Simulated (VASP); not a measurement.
# SrSO4 (F-43m) in VASP: notebook

One crystal, SrSO4, is run at these levels: PBEsol; tasks: relaxation of cell and atoms.

All numbers are computed with VASP 6.6.1; they aren't measurements. Logs are shortened: lines on timing, memory, paths and dates and some standing lists are left out, and cuts for length are marked.

## Step 1: Starting point

It takes space group F-43m (No. 216, cubic). The conventional cell has a = 7.223 Å, b = 7.223 Å, c = 7.223 Å, α = 90.00°, β = 90.00°, γ = 90.00°. Sr (site symmetry -43m) has 12 O at 3.01 Å as nearest neighbours. S (site symmetry -43m) has 4 O at 1.49 Å as nearest neighbours. Around O (site symmetry 3m) lie 1 S at 1.49 Å.

The cell comes from a database or a generator and needn't be the stable form of this composition.

## Step 2: Relaxation of cell and atoms, PBEsol, target pressure 5 GPa, at which the enthalpy is minimised

File INCAR:

```
SYSTEM = SrSO4
ALGO     = Normal         ! electronic algorithm
EDIFF    = 1E-7           ! SCF threshold, eV
EDIFFG   = -0.05          ! ionic threshold
ENCUT    = 600            ! plane-wave cutoff, eV
GGA      = PS             ! functional
IBRION   = 2              ! ionic algorithm
ISIF     = 3              ! what is computed and relaxed
ISMEAR   = 0              ! smearing method
LASPH    = .True.         ! aspherical terms in the spheres
LCHARG   = .False.        ! write CHGCAR
LREAL    = .False.        ! projectors in reciprocal space
LWAVE    = .False.        ! write WAVECAR
NELM     = 80             ! most SCF steps
NSW      = 100            ! ionic steps
PREC     = Accurate       ! precision mode
PSTRESS  = 50.0         
SIGMA    = 0.01           ! smearing width, eV
```

File KPOINTS:

```
k-points
0
Gamma
  6 6 6
  0 0 0
```

File POSCAR:

```
SrSO4
1.0
    0.0000000000      3.6115780000      3.6115780000
    3.6115780000      0.0000000000      3.6115780000
    3.6115780000      3.6115780000      0.0000000000
Sr S O
1 1 4
Direct
    0.5000000000      0.5000000000      0.5000000000
    0.0000000000      0.0000000000      0.0000000000
    0.8810570000      0.8810570000      0.8810570000
    0.3568290000      0.8810570000      0.8810570000
    0.8810570000      0.3568290000      0.8810570000
    0.8810570000      0.8810570000      0.3568290000
```

Potentials or basis: VASP PAW PBE potentials, release 64 (Sr_sv, S, O).

Run with:

```bash
> cat potpaw_PBE.64/Sr_sv/POTCAR potpaw_PBE.64/S/POTCAR potpaw_PBE.64/O/POTCAR > POTCAR
> mpirun -np 1 vasp_std > vasp.out
```

OUTCAR:

```text
SYSTEM = SrSO4
   EDIFF = 1E-7
   EDIFFG = -0.05
   ENCUT = 600
   GGA = PS
   IBRION = 2
   ISIF = 3
   ISMEAR = 0
   LASPH = .True.
   LREAL = .False.
   NELM = 80
   NSW = 100
   PREC = Accurate
   PSTRESS = 50.0

 ion  position               nearest neighbor table
   1  0.500  0.500  0.500-   4 3.01   5 3.01   6 3.01   3 3.01   3 3.01   3 3.01   4 3.01   4 3.01
                             6 3.01   5 3.01   5 3.01   6 3.01   2 3.61   2 3.61   2 3.61   2 3.61
   2  0.000  0.000  0.000-   4 1.49   5 1.49   6 1.49   3 1.49   1 3.61   1 3.61   1 3.61   1 3.61
                             1 3.61   1 3.61
   3  0.881  0.881  0.881-   2 1.49   1 3.01   1 3.01   1 3.01
   4  0.357  0.881  0.881-   2 1.49   1 3.01   1 3.01   1 3.01
   5  0.881  0.357  0.881-   2 1.49   1 3.01   1 3.01   1 3.01
   6  0.881  0.881  0.357-   2 1.49   1 3.01   1 3.01   1 3.01

  LATTYP: Found a face centered cubic cell.
 ALAT       =     7.2231560000

  Lattice vectors:

 A1 = (   0.0000000000,   3.6115780000,   3.6115780000)
 A2 = (   3.6115780000,   0.0000000000,   3.6115780000)
 A3 = (   3.6115780000,   3.6115780000,   0.0000000000)

Analysis of symmetry for initial positions (statically):
=====================================================================
 Subroutine PRICEL returns:
 Original cell was already a primitive cell.

 Routine SETGRP: Setting up the symmetry group for a
 face centered cubic supercell.

 Subroutine GETGRP returns: Found 24 space group operations
 (whereof 24 operations were pure point group operations)
 out of a pool of 48 trial point group operations.

The static configuration has the point symmetry T_d .

Analysis of symmetry for dynamics (positions and initial velocities):
=====================================================================
 Subroutine PRICEL returns:
 Original cell was already a primitive cell.

 Routine SETGRP: Setting up the symmetry group for a
 face centered cubic supercell.

 Subroutine GETGRP returns: Found 24 space group operations
 (whereof 24 operations were pure point group operations)
 out of a pool of 48 trial point group operations.

The dynamic configuration has the point symmetry T_d .

 Subroutine INISYM returns: Found 24 space group operations
 (whereof 24 operations are pure point group operations),
 and found     1 'primitive' translations

----------------------------------------------------------------------------------------

                                     Primitive cell

  volume of cell :      94.2152

[... 93 lines left out ...]
   ISIF   =      3    stress and relaxation
   ISYM   =      2    0-nonsym 1-usesym 2-fastsym
   POTIM  = 0.5000    time-step for ionic-motion
   TEBEG  =    0.0;   TEEND  =   0.0 temperature during run
   PSTRESS=   50.0 pullay stress
   NELECT =      40.0000    total number of electrons
   NUPDOWN=      -1.0000    fix difference up-down
   EMIN   =  10.00;   EMAX   =-10.00  energy-range for DOS
   EFERMI =   0.00;   METHOD = LEGACY
   ISMEAR =     0;   SIGMA  =   0.01  broadening in eV -4-tet -1-fermi 0-gaus
   EFERMI_NEDOS =   21; number of points for ismear=-14 and -15
   IALGO  =     38    algorithm
   IMIX   =      4    mixing-type and parameters
     AMIX     =   0.40;   BMIX     =  1.00
     AMIX_MAG =   1.60;   BMIX_MAG =  1.00
  volume/ion in A,a.u.               =      15.70       105.97
  Fermi-wavevector in a.u.,A,eV,Ry     =   1.230423  2.325163 20.598420  1.513941
  Thomas-Fermi vector in A             =   2.365272
   LORBIT       =      0    0 simple, 1 ext, 2 COOP (PROOUT), +10 PAW based schemes
   GGA     = PS    functional components
   LHFCALC =     F    Hartree Fock is set to
   AEXX    =    0.0000 exact exchange contribution
   IVDW    =     0    specifies the selected vdW correction
   LEPSILON=     F    determine dielectric tensor
   LRPA    =     F    only Hartree local field effects (RPA)
 conjugate gradient relaxation of ions
 non-spin polarized calculation
 Gauss-broadening in eV      SIGMA  =   0.01
  energy-cutoff  :      600.00
  volume of cell :       94.22
 maximum number of plane-waves:      3164
 NGX is ok and might be reduce to    42
   NGX = 21   NGY = 21   NGZ = 21

--------------------------------------- Ionic step        1  -------------------------------------------

 number of electron      39.9999990 magnetization

 Free energy of the ion-electron system (eV)
  ---------------------------------------------------
  ext. energy  EPLUGINS =         0.00000000
  ---------------------------------------------------
  free energy    TOTEN  =       -39.44708552 eV

  energy without entropy =      -39.44708552  energy(sigma->0) =      -39.44708552

------------------------ aborting loop because EDIFF is reached ----------------------------------------

  FORCE on cell =-STRESS in cart. coord.  units (eV):
  Direction    XX          YY          ZZ          XY          YZ          ZX
  --------------------------------------------------------------------------------------
  -------------------------------------------------------------------------------------
  Total       -1.5662375     -1.5662375     -1.5662375      0.0000000     -0.0000000      0.0000000
  in kB      -26.6346629    -26.6346629    -26.6346629      0.0000000     -0.0000000      0.0000000
  external PRESSURE =     -76.6346629 kB  Pullay stress =      50.0000000 kB
[... 71 lines left out ...]
--------------------------------------- Ionic step        3  -------------------------------------------

 number of electron      39.9999995 magnetization

 E-fermi :   1.5557     XC(G=0):  -9.3159

 val. band max:        1.4272159411   @ k =   0.5000   0.0000   0.0000
 cond. band min:       5.3842287805   @ k =   0.0000   0.0000   0.0000
 fundamental gap:      3.9570128394
 Fermi energy:         1.5557227120

 k-point     1 :       0.0000    0.0000    0.0000
  band No.  band energies     occupation
      1     -32.3543      2.00000
      2     -22.1278      2.00000
      3     -17.4471      2.00000
      4     -17.4471      2.00000
      5     -17.4471      2.00000
      6     -14.2819      2.00000
[... 630 lines left out ...]
--------------------------------------- Ionic step        8  -------------------------------------------

 number of electron      39.9999997 magnetization

 Free energy of the ion-electron system (eV)
  ---------------------------------------------------
  ext. energy  EPLUGINS =         0.00000000
  ---------------------------------------------------
  free energy    TOTEN  =       -39.39650643 eV

  energy without entropy =      -39.39650643  energy(sigma->0) =      -39.39650643

 E-fermi :   2.0626     XC(G=0):  -9.6767

 val. band max:        1.9322110550   @ k =   0.5000   0.0000   0.0000
 cond. band min:       5.9420359901   @ k =   0.0000   0.0000   0.0000
 fundamental gap:      4.0098249351
 Fermi energy:         2.0625780634

 k-point     1 :       0.0000    0.0000    0.0000
  band No.  band energies     occupation
      1     -31.5817      2.00000
      2     -21.5349      2.00000
      3     -16.9078      2.00000
      4     -16.9078      2.00000
      5     -16.9078      2.00000
      6     -13.5362      2.00000
[... 458 lines left out ...]
  energy  without entropy=      -39.3965064255  energy(sigma->0) =      -39.39650643

  enthalpy is  TOTEN    =       -36.7942556937 eV   P V=        2.6022507318

 reached required accuracy - stopping structural energy minimisation
```

It took 2.8 min on 1 thread of Intel Xeon 6975P-C (Granite Rapids), shared host; peak memory 0.29 GiB.

Results:

- Free energy: -39.3965 eV
- Relaxed volume: 13.90 Å³/atom
- Relaxed cell: a = 4.904 Å, b = 4.904 Å, c = 4.904 Å, α = 60.00°, β = 60.00°, γ = 60.00°
- Space group after relaxing (to 0.05 Å): F-43m (No. 216)
- Energy change on relaxing (the enthalpy is what falls): +8.4 meV/atom
- Ionic steps: 8
- Pressure after relaxing: 5.0 GPa
- Largest force after relaxing: 0.022 eV/Å
- Band gap on the k mesh: 4.01 eV, indirect (least direct gap 4.02 eV)

Forces in eV/Å, atoms in the order of the input:
```
Sr   0.000  0.000  0.000
S    0.000  0.000  0.000
O   -0.013 -0.013 -0.013
O   -0.013  0.013  0.013
O    0.013 -0.013  0.013
O    0.013  0.013 -0.013
```

Step by step:
| step | energy change (eV) | largest force (eV/Å) | pressure (GPa) | volume (Å³) |
| --- | --- | --- | --- | --- |
| 1 | 0.0000 | 0.0920 | -2.66 | 94.22 |
| 2 | 0.2876 | 3.0805 | 12.72 | 84.34 |
| 3 | 0.0305 | 1.4476 | 4.52 | 88.87 |
| 4 | 0.0403 | 0.3421 | 5.40 | 83.87 |
| 5 | 0.0658 | 0.1174 | 5.70 | 82.92 |
| 6 | 0.0622 | 0.1456 | 5.66 | 83.04 |
| 7 | 0.0375 | 0.1411 | 4.08 | 83.85 |
| 8 | 0.0506 | 0.0221 | 4.98 | 83.39 |

Final structure:
```xyz
6
Lattice="0.0000 3.4675 3.4675 3.4675 0.0000 3.4675 3.4675 3.4675 0.0000" Properties=species:S:1:pos:R:3 pbc="T T T"
Sr    3.4675    3.4675    3.4675
S     0.0000    0.0000    0.0000
O     6.0848    6.0848    6.0848
O     6.0848    4.3178    4.3178
O     4.3178    6.0848    4.3178
O     4.3178    4.3178    6.0848
```

Caveat: the cell is relaxed towards a set pressure, so the enthalpy falls and the energy may rise; the PAW data sets were made with another functional, which shifts forces and pressure a little; the relaxation stopped at a loose force limit of 0.05 eV/Å, so its end isn't a converged minimum. PBEsol gaps usually lie below the measured ones, often by a third to a half.

(Part 1 of 2 ends here.)
